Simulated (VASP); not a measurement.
# MgRh (Amm2) in VASP: further runs

The runs below take MgRh through single point, with LDA.

All numbers are computed with VASP 6.6.1; they aren't measurements. Logs are shortened: lines on timing, memory, paths and dates and some standing lists are left out, and cuts for length are marked.

## 1. The cell of the first run

It takes space group Amm2 (No. 38, orthorhombic). The conventional cell has a = 3.047 Å, b = 4.309 Å, c = 4.309 Å, α = 90.00°, β = 90.00°, γ = 90.00°. Around Mg (site symmetry mm2) lie 8 Rh at 2.56 to 2.72 Å. Rh (site symmetry mm2) is surrounded by 8 Mg at 2.56 to 2.72 Å.

## 2. Single point, LDA (mode 4 frozen in at -0.056 Å and mode 6 at -0.056 Å (largest displacements))

Contents of INCAR:

```
PREC = Accurate
ENCUT = 520
EDIFF = 1E-6
ISMEAR = 0
SIGMA = 0.15
LREAL = False
LASPH = True
NELM = 100
ALGO = Fast
ISIF = 2
LWAVE = False
LCHARG = False
GGA = CA
NBANDS = 16
```

Contents of KPOINTS:

```
regular mesh
0
Gamma
  14 14 14
```

Contents of POSCAR:

```
MgRh
1.0
    3.0471359554      0.0000000000      0.0000000000
    0.0000000000      3.0471359554      0.0000000000
    0.0000000000      0.0000000000      3.0471359554
Mg Rh
1 1
Direct
   -0.0183779132      0.0000000000     -0.0183779132
    0.5043406349      0.5000000000      0.5043406349
```

Potentials or basis: VASP PAW LDA potentials, release 64 (Mg, Rh_pv).

Run with:

```console
> cat potpaw_LDA.64/Mg/POTCAR potpaw_LDA.64/Rh_pv/POTCAR > POTCAR
> mpirun -np 1 vasp_std > vasp.out
```

OUTCAR:

```text
PREC = Accurate
   ENCUT = 520
   EDIFF = 1E-6
   ISMEAR = 0
   LREAL = False
   LASPH = True
   NELM = 100
   ISIF = 2
   GGA = CA

 ion  position               nearest neighbor table
   1  0.982  0.000  0.982-   2 2.56   2 2.56   2 2.64   2 2.64   2 2.64   2 2.64   2 2.72   2 2.72

   2  0.504  0.500  0.504-   1 2.56   1 2.56   1 2.64   1 2.64   1 2.64   1 2.64   1 2.72   1 2.72

  LATTYP: Found a simple cubic cell.
 ALAT       =     3.0471359554

  Lattice vectors:

 A1 = (   3.0471359554,   0.0000000000,   0.0000000000)
 A2 = (   0.0000000000,   3.0471359554,   0.0000000000)
 A3 = (   0.0000000000,   0.0000000000,   3.0471359554)

Analysis of symmetry for initial positions (statically):
=====================================================================
 Subroutine PRICEL returns:
 Original cell was already a primitive cell.

 Routine SETGRP: Setting up the symmetry group for a
 simple cubic supercell.

 Subroutine GETGRP returns: Found  4 space group operations
 (whereof  4 operations were pure point group operations)
 out of a pool of 48 trial point group operations.

The static configuration has the point symmetry C_2v.

Analysis of symmetry for dynamics (positions and initial velocities):
=====================================================================
 Subroutine PRICEL returns:
 Original cell was already a primitive cell.

 Routine SETGRP: Setting up the symmetry group for a
 simple cubic supercell.

 Subroutine GETGRP returns: Found  4 space group operations
 (whereof  4 operations were pure point group operations)
 out of a pool of 48 trial point group operations.

The dynamic configuration has the point symmetry C_2v.

 Subroutine INISYM returns: Found  4 space group operations
 (whereof  4 operations are pure point group operations),
 and found     1 'primitive' translations

----------------------------------------------------------------------------------------

                                     Primitive cell

  volume of cell :      28.2928

  direct lattice vectors                    reciprocal lattice vectors
     3.047135955  0.000000000  0.000000000     0.328177021  0.000000000  0.000000000
     0.000000000  3.047135955  0.000000000     0.000000000  0.328177021  0.000000000
     0.000000000  0.000000000  3.047135955     0.000000000  0.000000000  0.328177021

  length of vectors
     3.047135955  3.047135955  3.047135955     0.328177021  0.328177021  0.328177021

  position of ions in fractional coordinates (direct lattice)
     0.981622087  0.000000000  0.981622087
     0.504340635  0.500000000  0.504340635

  ion indices of the primitive-cell ions
   primitive index   ion index
                 1           1
                 2           2

----------------------------------------------------------------------------------------

 KPOINTS: regular mesh

Automatic generation of k-mesh.
 Grid dimensions read from file:
 generate k-points for:   14   14   14

 Generating k-lattice:

  Cartesian coordinates                     Fractional coordinates (reciprocal lattice)
     0.023441216  0.000000000  0.000000000     0.071428571  0.000000000  0.000000000
     0.000000000  0.023441216  0.000000000     0.000000000  0.071428571  0.000000000
     0.000000000  0.000000000  0.023441216     0.000000000  0.000000000  0.071428571

  Length of vectors
     0.023441216  0.023441216  0.023441216

  Shift w.r.t. Gamma in fractional coordinates (k-lattice)
     0.000000000  0.000000000  0.000000000

 Subroutine IBZKPT returns following result:
 ===========================================

 Found    456 irreducible k-points:

 Following reciprocal coordinates:
            Coordinates               Weight
  0.000000  0.000000  0.000000      1.000000
  0.071429  0.000000  0.000000      4.000000
  0.000000  0.071429  0.000000      2.000000
  0.142857  0.000000  0.000000      4.000000
  0.000000  0.142857  0.000000      2.000000
  0.214286  0.000000  0.000000      4.000000
[... 16 lines left out ...]
  0.214286  0.071429  0.000000      8.000000
  0.000000  0.214286  0.071429      8.000000
 [... further k-points ...]
   k-points           NKPTS =    456   k-points in BZ     NKDIM =    456   number of bands    NBANDS=     16
   number of dos      NEDOS =    301   number of ions     NIONS =      2
   total plane-waves  NPLWV =  13824
   dimension x,y,z NGX =    24 NGY =   24 NGZ =   24
   dimension x,y,z NGXF=    48 NGYF=   48 NGZF=   48
   ions per type =               1   1
   NGX,Y,Z   is equivalent  to a cutoff of  13.09, 13.09, 13.09 a.u.
   NGXF,Y,Z  is equivalent  to a cutoff of  26.19, 26.19, 26.19 a.u.
 SYSTEM =  unknown system
   PREC   = accura    normal or accurate (medium, high low for compatibility)
   ISTART =      0    job   : 0-new  1-cont  2-samecut
   ICHARG =      2    charge: 1-file 2-atom 10-const
   ISPIN  =      1    spin polarized calculation?
   LNONCOLLINEAR =      F non collinear calculations
   LSORBIT =      F    spin-orbit coupling
   LASPH  =      T    aspherical Exc in radial PAW
   ENCUT  =  520.0 eV  38.22 Ry    6.18 a.u.   5.67  5.67  5.67*2*pi/ulx,y,z
   NELM   =    100;   NELMIN=  2; NELMDL= -5     # of ELM steps
   EDIFF  = 0.1E-05   stopping-criterion for ELM
   LREAL  =      F    real-space projection
   EDIFFG = 0.1E-04   stopping-criterion for IOM
   NSW    =      0    number of steps for IOM
   IBRION =     -1    ionic relax: 0-MD 1-quasi-New 2-CG
   NFREE  =      0    steps in history (QN), initial steepest desc. (CG)
   ISIF   =      2    stress and relaxation
   ISYM   =      2    0-nonsym 1-usesym 2-fastsym
   POTIM  = 0.5000    time-step for ionic-motion
   TEBEG  =    0.0;   TEEND  =   0.0 temperature during run
   PSTRESS=    0.0 pullay stress
   NELECT =      17.0000    total number of electrons
   NUPDOWN=      -1.0000    fix difference up-down
   EMIN   =  10.00;   EMAX   =-10.00  energy-range for DOS
   EFERMI =   0.00;   METHOD = LEGACY
   ISMEAR =     0;   SIGMA  =   0.15  broadening in eV -4-tet -1-fermi 0-gaus
   EFERMI_NEDOS =   21; number of points for ismear=-14 and -15
   IALGO  =     68    algorithm
   IMIX   =      4    mixing-type and parameters
     AMIX     =   0.40;   BMIX     =  1.00
     AMIX_MAG =   1.60;   BMIX_MAG =  1.00
  volume/ion in A,a.u.               =      14.15        95.46
  Fermi-wavevector in a.u.,A,eV,Ry     =   1.381442  2.610547 25.965111  1.908382
  Thomas-Fermi vector in A             =   2.506226
   LORBIT       =      0    0 simple, 1 ext, 2 COOP (PROOUT), +10 PAW based schemes
   GGA     = CA    functional components
   LHFCALC =     F    Hartree Fock is set to
   AEXX    =    0.0000 exact exchange contribution
   IVDW    =     0    specifies the selected vdW correction
   LEPSILON=     F    determine dielectric tensor
   LRPA    =     F    only Hartree local field effects (RPA)
 non-spin polarized calculation
 RMM-DIIS sequential band-by-band and
 Gauss-broadening in eV      SIGMA  =   0.15
  energy-cutoff  :      520.00
  volume of cell :       28.29
 maximum number of plane-waves:       780
   NGX = 11   NGY = 11   NGZ = 11

 number of electron      17.0000001 magnetization

 Free energy of the ion-electron system (eV)
  ---------------------------------------------------
  ext. energy  EPLUGINS =         0.00000000
  ---------------------------------------------------
  free energy    TOTEN  =       -11.48502795 eV

  energy without entropy =      -11.47139286  energy(sigma->0) =      -11.47821040

 E-fermi :   7.0375     XC(G=0): -12.2468

 val. band max:        7.0364112637   @ k =   0.5000   0.2857   0.0000
 cond. band min:       7.1013582823   @ k =   0.3571   0.3571   0.2143
 fundamental gap:      0.0649470185
 Fermi energy:         7.0374648900

 k-point     1 :       0.0000    0.0000    0.0000
  band No.  band energies     occupation
      1     -37.9391      2.00000
      2     -37.9389      2.00000
      3     -37.9358      2.00000
      4      -0.1782      2.00000
      5       3.9072      2.00000
      6       3.9125      2.00000
[... 8 lines left out ...]
     15      24.5419      0.00000
     16      27.7086      0.00000

 k-point     2 :       0.0714    0.0000    0.0000
  band No.  band energies     occupation
      1     -37.9436      2.00000
      2     -37.9385      2.00000
      3     -37.9366      2.00000
      4      -0.0839      2.00000
      5       3.9325      2.00000
      6       3.9582      2.00000
[... 8 lines left out ...]
     15      24.8334      0.00000
     16      27.4372      0.00000

 k-point     3 :       0.0000    0.0714    0.0000
  band No.  band energies     occupation
      1     -37.9447      2.00000
      2     -37.9386      2.00000
      3     -37.9353      2.00000
      4      -0.0838      2.00000
      5       3.9366      2.00000
      6       3.9541      2.00000
[... 8 lines left out ...]
     15      24.8350      0.00000
     16      27.4636      0.00000

 k-point     4 :       0.1429    0.0000    0.0000
  band No.  band energies     occupation
      1     -37.9594      2.00000
      2     -37.9373      2.00000
      3     -37.9356      2.00000
      4       0.1929      2.00000
      5       4.0013      2.00000
      6       4.0886      2.00000
[... 8 lines left out ...]
     15      25.7206      0.00000
     16      26.7520      0.00000
[... 324 lines left out ...]
 k-point    22 :      -0.1429    0.0000    0.0714
  band No.  band energies     occupation
      1     -37.9588      2.00000
      2     -37.9414      2.00000
      3     -37.9368      2.00000
      4       0.2854      2.00000
      5       4.0385      2.00000
      6       4.1243      2.00000
[... 8 lines left out ...]
     15      25.8380      0.00000
     16      26.3275      0.00000

 k-point    23 :       0.2143    0.0714    0.0000
  band No.  band energies     occupation
      1     -37.9819      2.00000
      2     -37.9412      2.00000
      3     -37.9335      2.00000
      4       0.7240      2.00000
      5       4.1420      2.00000
      6       4.3066      2.00000
[... 8 lines left out ...]
     15      25.1997      0.00000
     16      25.8293      0.00000

 k-point    24 :       0.0000    0.2143    0.0714
  band No.  band energies     occupation
      1     -37.9834      2.00000
      2     -37.9401      2.00000
      3     -37.9331      2.00000
      4       0.7248      2.00000
      5       4.1450      2.00000
      6       4.3040      2.00000
[... 8 lines left out ...]
     15      25.2076      0.00000
     16      25.8494      0.00000

 [... further k-points ...]

------------------------ aborting loop because EDIFF is reached ----------------------------------------

  FORCE on cell =-STRESS in cart. coord.  units (eV):
  Direction    XX          YY          ZZ          XY          YZ          ZX
  --------------------------------------------------------------------------------------
  -------------------------------------------------------------------------------------
  Total        0.0161752      0.0699669      0.0161752      0.0000000     -0.0000000      0.0898106
  in kB        0.9159777      3.9621220      0.9159777      0.0000000     -0.0000000      5.0858381
  external PRESSURE =       1.9313591 kB  Pullay stress =       0.0000000 kB

 VOLUME and BASIS-vectors are now :
 -----------------------------------------------------------------------------
  energy-cutoff  :      520.00
  volume of cell :       28.29
      direct lattice vectors                 reciprocal lattice vectors
     3.047135955  0.000000000  0.000000000     0.328177021  0.000000000  0.000000000
     0.000000000  3.047135955  0.000000000     0.000000000  0.328177021  0.000000000
     0.000000000  0.000000000  3.047135955     0.000000000  0.000000000  0.328177021

 POSITION                                       TOTAL-FORCE (eV/Angst)
 -----------------------------------------------------------------------------------
      2.99114      0.00000      2.99114         0.439379      0.000000      0.439379
      1.53679      1.52357      1.53679        -0.439379      0.000000     -0.439379
 -----------------------------------------------------------------------------------
    total drift:                                0.000506      0.000000      0.000507

  FREE ENERGIE OF THE ION-ELECTRON SYSTEM (eV)
  ---------------------------------------------------
  free  energy   TOTEN  =       -11.4850279451 eV

  energy  without entropy=      -11.4713928567  energy(sigma->0) =      -11.47821040
```

It took 50 s on 1 thread of Intel Xeon 6975P-C (Granite Rapids), shared host; peak memory 0.3 GiB.

Results:

```
Free energy            : -11.4850 eV
Pressure               : 0.2 GPa
Largest force          : 0.621 eV/Å
Band gap on the k mesh : none (metal or under the smearing width)
```

Forces in eV/Å, atoms in the order of the input:
```
Mg   0.439  0.000  0.439
Rh  -0.439  0.000 -0.439
```

Stress tensor (GPa, compression positive):
```
0.09 0.00 0.51
0.00 0.40 0.00
0.51 0.00 0.09
```

## 3. Single point, LDA (mode 4 frozen in at -0.112 Å and mode 6 at -0.028 Å (largest displacements))

Contents of INCAR:

```
  ALGO = Fast
  EDIFF = 1E-6
  ENCUT = 520
  GGA = CA
  ISIF = 2
  ISMEAR = 0
  LASPH = True
  LCHARG = False
  LREAL = False
  LWAVE = False
  NBANDS = 16
  NELM = 100
  PREC = Accurate
  SIGMA = 0.15
```

Contents of KPOINTS:

```
k-points
0
Gamma
  14 14 14
```

Contents of POSCAR:

```
MgRh
1.0
    3.0471359554      0.0000000000      0.0000000000
    0.0000000000      3.0471359554      0.0000000000
    0.0000000000      0.0000000000      3.0471359554
Mg Rh
1 1
Direct
   -0.0367558263      0.0000000000     -0.0091889566
    0.5086812697      0.5000000000      0.5021703174
```

Potentials or basis: VASP PAW LDA potentials, release 64 (Mg, Rh_pv).

Run with:

```console
> cat potpaw_LDA.64/Mg/POTCAR potpaw_LDA.64/Rh_pv/POTCAR > POTCAR
> mpirun -np 1 vasp_std > vasp.out
```

Run time: 99 s. Hardware: 1 thread of Intel Xeon 6975P-C (Granite Rapids), shared host; peak memory 0.44 GiB.

The run converged. Its results:

* Free energy: -11.4513 eV
* Pressure: 0.7 GPa
* Largest force: 0.896 eV/Å
* Band gap on the k mesh: none (metal or under the smearing width)

Forces in eV/Å, atoms in the order of the input:
```
Mg   0.867  0.000  0.229
Rh  -0.867  0.000 -0.229
```

Stress tensor (GPa, compression positive):
```
-0.06  0.00  0.51
 0.00  1.14  0.00
 0.51  0.00  1.06
```

Levels at points of the mesh, in eV from the Fermi level:
```
           k point  band 5  band 6  band 7  band 8  band 9  band 10  band 11  band 12  band 13  band 14
(0.00, 0.00, 0.00)   -3.14   -3.12   -0.19   -0.16   -0.16     8.53     8.59     8.60    11.89    11.96
(0.50, 0.00, 0.00)   -2.62   -2.61   -1.29   -1.29   -0.03     1.87     9.41    12.02    12.02    15.40
(0.00, 0.50, 0.00)   -2.62   -2.60   -1.32   -1.30   -0.01     1.85     9.41    12.05    12.11    14.87
(0.00, 0.00, 0.50)   -2.62   -2.60   -1.32   -1.30   -0.02     1.85     9.41    12.05    12.11    14.88
(0.50, 0.50, 0.00)   -2.73   -1.16   -1.14    0.74    0.75     0.78     4.84     7.79    14.87    15.55
(0.00, 0.50, 0.50)   -2.69   -1.14   -1.14    0.75    0.76     0.76     4.82     7.78    15.01    15.35
(0.50, 0.00, 0.50)   -2.73   -1.16   -1.14    0.74    0.76     0.78     4.85     7.80    14.86    15.57
(0.50, 0.50, 0.50)   -3.28   -3.28    0.82    0.83    4.69     4.69     4.73     7.58     9.64     9.64
```
